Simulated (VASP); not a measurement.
## From an unnamed-code input to VASP: ZrBrN (strained database structure)

Unnamed-code input

```yaml
crystal:
  lattice:
    - [1.8690416375, 1.0790916925, 9.7793512321]
    - [-1.8690416375, 1.0790916925, 9.7793512321]
    - [0.0, -2.158183385, 9.7793512321]
  atoms:
    - { symbol: Zr, position: [0.8764676215, 0.8764676215, 0.8764676215] }
    - { symbol: Zr, position: [0.1235323785, 0.1235323785, 0.1235323785] }
    - { symbol: Br, position: [0.6094997016, 0.6094997016, 0.6094997016] }
    - { symbol: Br, position: [0.3905002984, 0.3905002984, 0.3905002984] }
    - { symbol: "N", position: [0.804317471, 0.804317471, 0.804317471] }
    - { symbol: "N", position: [0.195682529, 0.195682529, 0.195682529] }
kpoints:
  mp_grid: { grid: [8, 8, 8] }
  band_path:
    path:
      - [0.0, 0.0, 0.0]
      - [0.5, 0.5, 0.5]
      - [0.8256313455, 0.1743686545, 0.5]
      - [0.5, -0.1743686545, 0.1743686545]
      - [0.5, 0.0, 0.0]
      - [0.3371843273, -0.3371843273, 0.0]
      - [0.6628156727, 0.0, 0.3371843273]
      - [0.5, 0.0, 0.5]
      - [0.0, 0.330729, -0.330729]
    npoints: 1
hamiltonian:
  xc: pbe
scf:
  occupations: { method: fermi_dirac, width: 0.02 }
  n_extra_bands: 5
output:
  forces: true
  stress: true
  eigenvalues: true
```

Problem. Which VASP files do the same job?

Solution. 

INCAR

```
ENCUT = 520
LCHARG = .FALSE.
LWAVE = .FALSE.
LASPH = .TRUE.
GGA = PE
PREC = Accurate
ISIF = 2
SIGMA = 0.02
NSW = 0
LREAL = .FALSE.
IBRION = -1
ISMEAR = -1
NELM = 120
NBANDS = 33
EDIFF = 1E-7
```

KPOINTS

```
KPOINTS created by Atomic Simulation Environment
0
Gamma
8 8 8
0 0 0
```

KPOINTS_OPT

```
special points
9
Reciprocal
0.0000000000 0.0000000000 0.0000000000 1
0.5000000000 0.5000000000 0.5000000000 1
0.8256313455 0.1743686545 0.5000000000 1
0.5000000000 -0.1743686545 0.1743686545 1
0.5000000000 0.0000000000 0.0000000000 1
0.3371843273 -0.3371843273 0.0000000000 1
0.6628156727 0.0000000000 0.3371843273 1
0.5000000000 0.0000000000 0.5000000000 1
0.0000000000 0.3307290000 -0.3307290000 1
```

POSCAR

```
Zr Br N
 1.0000000000000000
     1.8690416374677470    1.0790916925186214    9.7793512320999998
    -1.8690416374677470    1.0790916925186214    9.7793512320999998
     0.0000000000000000   -2.1581833850372427    9.7793512320999998
 Zr  Br  N
   2   2   2
Cartesian
  0.0000000000000001  0.0000000000000001 25.7138541417693212
 -0.0000000000000000  0.0000000000000000  3.6241995545306738
  0.0000000000000000  0.0000000000000001 17.8815349728343413
 -0.0000000000000000  0.0000000000000000 11.4565187234656545
  0.0000000000000000 -0.0000000000000000 23.5971091517659453
 -0.0000000000000000  0.0000000000000000  5.7409445445340550
```

VASP ran with the recommended PBE PAW datasets (48 valence electrons in the cell). Other inputs would serve too.

```csv
,unnamed code,VASP
gap between bands v and c,1.52 eV,1.52 eV
least direct gap,1.89 eV,1.89 eV
pressure,-1.6 GPa,-1.5 GPa
largest force,0.10 eV/Å,0.10 eV/Å
```

Datasets and cutoffs are each program's own. VASP's cell holds 48 valence electrons and the unnamed code's 48. The unnamed code's stress includes a Pulay correction; VASP's doesn't.

Cost: the PBE single point behind this (6 atoms in its input) took 37 min of wall time on one MPI rank of Intel Xeon Platinum 8488C. Command: `mpirun -np 1 vasp_std`. The host was shared with other jobs, which can slow a run.
